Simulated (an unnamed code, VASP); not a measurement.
# LaSb in two plane-wave programs, part 2 of 2

One calculation is typed for both programs; each brings its own data sets and cutoff. How far apart do they land?

VASP 6.6.1 and the unnamed code.

So far. Step 2 (VASP: band structure, r2SCAN): The run ends at a pressure of 1.87 GPa.

### 5. VASP: band structure, LDA, spin-orbit coupling

Level of this step: LDA, spin-orbit coupling; plane waves and PAW (La, Sb) (VASP).

Levels along a path test the potential and the projectors away from the mesh points.

File INCAR:

```
SYSTEM = LaSb
PREC = Accurate
ENCUT = 350
EDIFF = 1E-06
NELM = 100
ISMEAR = 0
SIGMA = 0.03
LREAL = .FALSE.
ALGO = Normal
GGA = CA
LNONCOLLINEAR = .TRUE.
MAGMOM = 0 0 0 0 0 0
NBANDS = 28
GGA_COMPAT = .FALSE.
LASPH = .TRUE.
LSORBIT = .TRUE.
LMAXMIX = 6
LORBIT = 11
LWAVE = .FALSE.
LCHARG = .FALSE.
KPAR = 4
```

File POSCAR:

```
LaSb
1.0
    0.0000000000      3.2450000000      3.2450000000
    3.2450000000      0.0000000000      3.2450000000
    3.2450000000      3.2450000000      0.0000000000
La Sb
1 1
Direct
    0.0000000000      0.0000000000      0.0000000000
    0.5000000000      0.5000000000      0.5000000000
```

File KPOINTS:

```
Automatic mesh
0
Gamma
6 6 6
0 0 0
```

File KPOINTS_OPT:

```
Line mode
10
Line-mode
Reciprocal
  0.00000000   0.00000000   0.00000000 GAMMA
  0.50000000   0.00000000   0.50000000 X

  0.50000000   0.00000000   0.50000000 X
  0.50000000   0.25000000   0.75000000 W

  0.50000000   0.25000000   0.75000000 W
  0.37500000   0.37500000   0.75000000 K

  0.37500000   0.37500000   0.75000000 K
  0.00000000   0.00000000   0.00000000 GAMMA

  0.00000000   0.00000000   0.00000000 GAMMA
  0.50000000   0.50000000   0.50000000 L

  0.50000000   0.50000000   0.50000000 L
  0.62500000   0.25000000   0.62500000 U

  0.62500000   0.25000000   0.62500000 U
  0.50000000   0.25000000   0.75000000 W

  0.50000000   0.25000000   0.75000000 W
  0.50000000   0.50000000   0.50000000 L

  0.50000000   0.50000000   0.50000000 L
  0.37500000   0.37500000   0.75000000 K

  0.62500000   0.25000000   0.62500000 U
  0.50000000   0.00000000   0.50000000 X
```

PAW data sets: La and Sb (LDA family, release 64).

Command:

```sh
> mpirun -np 4 vasp_ncl
```

Numbers of over 12 decimals in the logs are rounded to 6 here.

Log:

```text
[banner, memory and clock lines left out]
running    4 mpi-ranks, on    1 nodes
[...]
LDA part: xc-table for (Slater(with rela. corr.)+CA(PZ))
 , standard interpolation
 POSCAR, INCAR and KPOINTS ok, starting setup
[...]
entering main loop
       N       E                     dE             d eps       ncg     rms          rms(c)
DAV:   1     0.146353167955E+03    0.14635E+03   -0.40855E+03   896   0.999E+02
DAV:   2     0.953215177948E+01   -0.13682E+03   -0.13031E+03  1208   0.223E+02
DAV:   3    -0.119396217754E+02   -0.21472E+02   -0.20672E+02  1320   0.120E+02
DAV:   4    -0.132543949786E+02   -0.13148E+01   -0.12850E+01  1676   0.275E+01
[...]
DAV:  10    -0.132591337362E+02    0.43386E-04   -0.19633E-04  1664   0.138E-01    0.335E-02
DAV:  11    -0.132591409874E+02   -0.72512E-05   -0.52418E-05  1776   0.572E-02    0.154E-02
DAV:  12    -0.132591408933E+02    0.94135E-07   -0.56329E-06  1624   0.162E-02
   1 F= -.13259141E+02 E0= -.13258639E+02  d E =-.100403E-02  mag=     0.0000     0.0000    -0.0000
 Start KPOINTS_OPT (optional k-point list driver)
k-point batch [1-16\100]
       N       E                     dE             ncg
DAV:   1     0.121864054364E+04   -0.29533E+04      896
DAV:   2    -0.942328826990E+03   -0.21610E+04     1176
DAV:   3    -0.124020318188E+04   -0.29787E+03     1404
DAV:   4    -0.125935722036E+04   -0.19154E+02     1656
[...]
DAV:  11    -0.126187138981E+04   -0.12183E-04     1376
DAV:  12    -0.126187139179E+04   -0.19749E-05     1280
DAV:  13    -0.126187139197E+04   -0.18325E-06     1040
[...]
k-point batch [97-100\100]
       N       E                     dE             ncg
DAV:   1     0.500079429933E+04   -0.13935E+04      224
DAV:   2     0.448032562464E+04   -0.52047E+03      300
DAV:   3     0.441254450762E+04   -0.67781E+02      368
DAV:   4     0.440857624880E+04   -0.39683E+01      388
[...]
DAV:  10     0.440807202260E+04   -0.22150E-04      392
DAV:  11     0.440807202007E+04   -0.25372E-05      344
DAV:  12     0.440807201967E+04   -0.39540E-06      336
```

From OUTCAR (step 5):

```text
  Total       -0.9573714     -0.9573714     -0.9573714     -0.0000000     -0.0000000      0.0000000
  in kB      -22.4448619    -22.4448619    -22.4448619     -0.0000000     -0.0000000      0.0000000
  external PRESSURE =     -22.4448619 kB  Pullay stress =       0.0000000 kB

 POSITION                                       TOTAL-FORCE (eV/Angst)
 -----------------------------------------------------------------------------------
      0.00000      0.00000      0.00000        -0.000000     -0.000000      0.000000
      3.24500      3.24500      3.24500         0.000000      0.000000     -0.000000
 -----------------------------------------------------------------------------------
    total drift:                               -0.000000      0.000000      0.000000

  FREE ENERGIE OF THE ION-ELECTRON SYSTEM (eV)
  ---------------------------------------------------
  free  energy   TOTEN  =       -13.2591408933 eV

  energy  without entropy=      -13.2581368653  energy(sigma->0) =      -13.25863888

 magnetization (x)
# of ion       s       p       d       f       tot
--------------------------------------------------
    1       -0.000   0.000  -0.000   0.000  -0.000
    2       -0.000   0.000  -0.000   0.000  -0.000
--------------------------------------------------
tot         -0.000   0.000  -0.000   0.000  -0.000

 magnetization (y)
# of ion       s       p       d       f       tot
--------------------------------------------------
    1       -0.000   0.000   0.000   0.000   0.000
    2       -0.000   0.000   0.000   0.000  -0.000
--------------------------------------------------
tot         -0.000   0.000   0.000   0.000  -0.000

 magnetization (z)
# of ion       s       p       d       f       tot
--------------------------------------------------
    1       -0.000  -0.000   0.000   0.000  -0.000
    2       -0.000   0.000   0.000   0.000   0.000
--------------------------------------------------
tot         -0.000   0.000   0.000   0.000  -0.000

[... 1 part as in an earlier step ...]

[... 2 further parts left out ...]
[key lines of the parts left out:]
E-fermi :   6.5041
```

The run ends at a pressure of -2.24 GPa.

### 6. The unnamed code: band structure, LDA, spin-orbit coupling

The same cell, functional (in two slightly different forms), mesh and smearing now go to the unnamed code, which takes its cutoff from its data sets.

File input.yaml:

```yaml
crystal:
  lattice:
    - [0.0, 3.245, 3.245]
    - [3.245, 0.0, 3.245]
    - [3.245, 3.245, 0.0]
  atoms:
    - { symbol: La, position: [0.0, 0.0, 0.0] }
    - { symbol: Sb, position: [0.5, 0.5, 0.5] }
hamiltonian:
  xc: lda
  pseudopotentials: { kind: paw_fr }
magnetization:
  noncollinear: true
  spin_orbit: true
kpoints:
  mp_grid: { grid: [6, 6, 6] }
  band_path:
    path:
      - [0.0, 0.0, 0.0]
      - [0.16667, 0.0, 0.16667]
      - [0.33333, 0.0, 0.33333]
      - [0.5, 0.0, 0.5]
      - [0.5, 0.08333, 0.58333]
      - [0.5, 0.19444, 0.69444]
      - [0.5, 0.25, 0.75]
      - [0.45833, 0.29167, 0.75]
      - [0.40278, 0.34722, 0.75]
      - [0.375, 0.375, 0.75]
      - [0.20833, 0.20833, 0.41667]
      - [0.08333, 0.08333, 0.16667]
      - [0.0, 0.0, 0.0]
      - [0.22222, 0.22222, 0.22222]
      - [0.38889, 0.38889, 0.38889]
      - [0.51389, 0.47222, 0.51389]
      - [0.55556, 0.38889, 0.55556]
      - [0.61111, 0.27778, 0.61111]
      - [0.61111, 0.25, 0.63889]
      - [0.56944, 0.25, 0.68056]
      - [0.51389, 0.25, 0.73611]
      - [0.5, 0.27778, 0.72222]
      - [0.5, 0.38889, 0.61111]
      - [0.5, 0.47222, 0.52778]
      - [0.48611, 0.48611, 0.52778]
      - [0.43056, 0.43056, 0.63889]
      - [0.38889, 0.38889, 0.72222]
      - [0.59722, 0.19444, 0.59722]
      - [0.55556, 0.11111, 0.55556]
      - [0.5, 0.0, 0.5]
    npoints: 1
scf:
  occupations: { method: gaussian, width: 0.03 }
  n_extra_bands: 14
output:
  forces: true
  stress: true
  eigenvalues: true
  write_density: true
  write_potential: true
  elf: true
  volumetric_format: npy
```

Command:

```sh
> dft run input.yaml --threads 2 --pin off --max-ram 4608MiB --backend cpu --events-out ev --progress --plain --runs-dir out
```

Log:

```text
[...]
non-collinear run that drives no moment, with spin-orbit: no starting moment large enough to seed its density (crystal.atoms[].spin), no starting occupations that ask for one, no magnetisation constraint and no magnetic field, so the semilocal B_xc is pinned to zero
Crystal: 2 atoms, lattice volume = 68.340 Å³
Basis set: ecut = 420 eV, 1363 PW (Γ)
[...]
k-point 1: bands = [... 22 lower, 8.7773, 8.7773, 8.9832, 8.9832, 10.6655, 10.6655, 10.8681, 10.8681, ... 10 higher]
  k-point 2: bands = [... 22 lower, 7.9099, 7.9099, 8.1555, 8.1555, 10.8780, 10.8780, 11.1876, 11.1876, ... 10 higher]
  k-point 15: bands = [... 22 lower, 7.9696, 7.9696, 8.2604, 8.2604, 10.4708, 10.4708, 11.2206, 11.2206, ... 10 higher]
[key lines of the parts left out:]
SCF converged after 8 iterations
Magnetization: |M| = 0.0000 μB,  M = (+0.0000, +0.0000, +0.0000) μB
Free energy (F): -12421.907924 eV
Fermi energy:    9.350593 eV
P = ⅓ Tr σ = -2.3183 GPa (-23.183 kbar)
```

Run time: 12 s. Hardware: 2 threads of Arm Neoverse V1, shared host; peak memory 0.56 GiB.

### 7. Comparison

What differs besides the data sets and the points named for the pairs above, as far as they apply: spin-orbit coupling enters by fully relativistic files in the unnamed code and inside the spheres in VASP; the two LDA forms differ slightly; the data sets hold 26 valence electrons in the unnamed code (fully relativistic PAW (standard-fr) files) and 16 in VASP; the cutoff is 420 eV in the unnamed code and 350 eV in VASP; the unnamed code makes its cores anew for this functional, VASP keeps those of its LDA data sets. Total energies have different zeros and are not compared.

Both answers:

```tsv
quantity	unnamed code	VASP	difference
pressure (GPa)	-2.32	-2.24	-0.07
```

Levels from 3 eV below to 2 eV above the Fermi level differ by 17 meV r.m.s. and 32 meV at most; each VASP level is matched to the nearest of the unnamed code, which flatters the figure a little. The unnamed code's pressure holds a Pulay correction of 0.02 GPa; VASP's holds none.

### 8. VASP: band structure, r2SCAN, spin-orbit coupling

The same path points are solved in both programs, so levels can be compared one by one.

INCAR, as its differences from that of step 5:

```diff
@@ -9,3 +9,4 @@
 ALGO = Normal
-GGA = CA
+METAGGA = R2SCAN
+LASPH = .TRUE.
 LNONCOLLINEAR = .TRUE.
@@ -14,3 +15,2 @@
 GGA_COMPAT = .FALSE.
-LASPH = .TRUE.
 LSORBIT = .TRUE.
```

POSCAR is that of step 5.

KPOINTS is that of step 5.

KPOINTS_OPT is that of step 5.

The projector-augmented-wave data sets are La and Sb (PBE family, release 64).

Command:

```sh
> mpirun -np 4 vasp_ncl
```

Log:

```text
[banner, memory and clock lines left out]
running    4 mpi-ranks, on    1 nodes
[...]
[... a notice as in an earlier step ...]

 LDA part: xc-table for (None), standard interpolation
 POSCAR, INCAR and KPOINTS ok, starting setup
[...]
entering main loop
       N       E                     dE             d eps       ncg     rms          rms(c)
DAV:   1     0.105331721859E+03    0.10533E+03   -0.42250E+03   896   0.102E+03
DAV:   2    -0.380648353615E+02   -0.14340E+03   -0.13733E+03  1176   0.238E+02
DAV:   3    -0.610382891095E+02   -0.22973E+02   -0.22186E+02  1388   0.125E+02
DAV:   4    -0.623331159124E+02   -0.12948E+01   -0.12859E+01  1664   0.290E+01
[...]
DAV:  11    -0.588291213028E+02   -0.58351E-05   -0.79073E-04  1624   0.278E-01    0.614E-02
DAV:  12    -0.588291156469E+02    0.56559E-05   -0.73832E-05  1672   0.620E-02    0.313E-02
DAV:  13    -0.588291162557E+02   -0.60884E-06   -0.88042E-06  1704   0.222E-02
   1 F= -.58829116E+02 E0= -.58828962E+02  d E =-.307916E-03  mag=    -0.0000     0.0000     0.0000
 Start KPOINTS_OPT (optional k-point list driver)
k-point batch [1-16\100]
       N       E                     dE             ncg
DAV:   1     0.130358778243E+04   -0.28684E+04      896
DAV:   2    -0.102101862896E+04   -0.23246E+04     1188
DAV:   3    -0.133731485500E+04   -0.31630E+03     1420
DAV:   4    -0.135547002966E+04   -0.18155E+02     1636
[...]
DAV:  11    -0.135757900361E+04   -0.82606E-05     1320
DAV:  12    -0.135757900494E+04   -0.13285E-05     1264
DAV:  13    -0.135757900507E+04   -0.13381E-06     1032
[...]
k-point batch [97-100\100]
       N       E                     dE             ncg
DAV:   1     0.502041182751E+04   -0.13739E+04      224
DAV:   2     0.446151924238E+04   -0.55889E+03      300
DAV:   3     0.438861272002E+04   -0.72907E+02      360
DAV:   4     0.438454945761E+04   -0.40633E+01      388
[...]
DAV:  10     0.438408887080E+04   -0.13817E-04      388
DAV:  11     0.438408886935E+04   -0.14483E-05      360
DAV:  12     0.438408886925E+04   -0.95744E-07      272
```

Hardware: 4 MPI ranks of AMD EPYC 9R14 (Zen 4), shared host.

From OUTCAR (step 8):

```text
  Total        0.8069566      0.8069566      0.8069566      0.0000000      0.0000000     -0.0000000
  in kB       18.9184991     18.9184991     18.9184991      0.0000000      0.0000000     -0.0000000
  external PRESSURE =      18.9184991 kB  Pullay stress =       0.0000000 kB

 POSITION                                       TOTAL-FORCE (eV/Angst)
 -----------------------------------------------------------------------------------
      0.00000      0.00000      0.00000         0.000000      0.000000      0.000000
      3.24500      3.24500      3.24500        -0.000000      0.000000      0.000000
 -----------------------------------------------------------------------------------
    total drift:                               -0.000000      0.000000     -0.000000

  FREE ENERGIE OF THE ION-ELECTRON SYSTEM (eV)
  ---------------------------------------------------
  free  energy   TOTEN  =       -58.8291162557 eV

  energy  without entropy=      -58.8288083401  energy(sigma->0) =      -58.82896230

 magnetization (x)
# of ion       s       p       d       f       tot
--------------------------------------------------
    1        0.000   0.000   0.000  -0.000   0.000
    2       -0.000  -0.000  -0.000   0.000  -0.000
--------------------------------------------------
tot          0.000  -0.000  -0.000  -0.000  -0.000

 magnetization (y)
# of ion       s       p       d       f       tot
--------------------------------------------------
    1       -0.000   0.000   0.000   0.000  -0.000
    2        0.000  -0.000   0.000   0.000  -0.000
--------------------------------------------------
tot          0.000  -0.000   0.000   0.000  -0.000

 magnetization (z)
# of ion       s       p       d       f       tot
--------------------------------------------------
    1        0.000   0.000  -0.000  -0.000   0.000
    2       -0.000  -0.000  -0.000   0.000  -0.000
--------------------------------------------------
tot          0.000  -0.000  -0.000  -0.000  -0.000

[... 2 parts as in an earlier step ...]

[... 1 further part left out ...]
[key lines of the parts left out:]
E-fermi :   6.6593
```

The run ends at a pressure of 1.89 GPa.

### 9. The unnamed code: band structure, r2SCAN, spin-orbit coupling

The same cell, functional, mesh and smearing now go to the unnamed code, which takes its cutoff from its data sets.

input.yaml, as its differences from that of step 6:

```diff
@@ -9,3 +9,3 @@
 hamiltonian:
-  xc: lda
+  xc: r2scan
   pseudopotentials: { kind: paw_fr }
@@ -56,5 +56 @@
   eigenvalues: true
-  write_density: true
-  write_potential: true
-  elf: true
-  volumetric_format: npy
```

Command:

```sh
> dft run input.yaml --threads 2 --pin off --max-ram 4608MiB --backend cpu --events-out ev --progress --plain --runs-dir out
```

Log:

```text
[...]
Crystal: 2 atoms, lattice volume = 68.340 Å³
Basis set: ecut = 500 eV, 1807 PW (Γ), exchange–correlation on 144×144×144 points (64 copies of the dense FFT grid, shifted against one another)
Bands: 40, of which v1, the nominal top of the filled ones, is band 26 counted from 1 (25 counted from 0)
[...]
k-point 1: bands = [... 22 lower, 8.9799, 8.9799, 9.1679, 9.1679, 11.2504, 11.2504, 11.4203, 11.4203, ... 10 higher]
  k-point 2: bands = [... 22 lower, 8.0474, 8.0474, 8.2830, 8.2830, 11.5429, 11.5429, 11.9043, 11.9043, ... 10 higher]
  k-point 15: bands = [... 22 lower, 8.1174, 8.1174, 8.4544, 8.4544, 10.9848, 10.9848, 11.9731, 11.9731, ... 10 higher]
[key lines of the parts left out:]
SCF converged after 8 iterations
Magnetization: |M| = 0.0000 μB,  M = (+0.0000, +0.0000, +0.0000) μB
Free energy (F): -12742.056777 eV
Fermi energy:    9.596468 eV
P = ⅓ Tr σ = 1.9635 GPa (19.635 kbar)
```

Elapsed: 23 s, on 2 threads; peak memory 0.82 GiB; 45 s of CPU time.

### 10. Differences

Compared:

```tsv
quantity	unnamed code	VASP	difference
pressure (GPa)	1.96	1.89	+0.07
```

Levels from 3 eV below to 2 eV above the Fermi level differ by 8 meV r.m.s. and 27 meV at most; each VASP level is matched to the nearest of the unnamed code, which flatters the figure a little. The unnamed code's pressure holds a Pulay correction of 0.02 GPa; VASP's holds none.

### 11. What came out

- r.m.s. difference of levels near the Fermi level (band structure, r2SCAN): 11 meV
- r.m.s. difference of levels near the Fermi level (band structure, LDA, spin-orbit coupling): 17 meV
- r.m.s. difference of levels near the Fermi level (band structure, r2SCAN, spin-orbit coupling): 7.6 meV

What this shows: The r.m.s. difference of levels near the Fermi level is 17 meV (band structure, LDA, spin-orbit coupling), within the 80 meV picked in this series as the mark of a large difference. How closely two codes agree says nothing of how well the functional describes the real material.

[Lines on the potential files, build, host, timing and source positions are cut from VASP's logs without a mark.]

[Logs are printed without paths, hosts, clocks, repeated set-up lines and the standing remarks that a program may print on its own settings, such as how far it seeks lower states.]

[Hosts, paths, dates, database ids (printed as entryN), source tags and the programs' standing remarks are cut or masked in the printed files.]
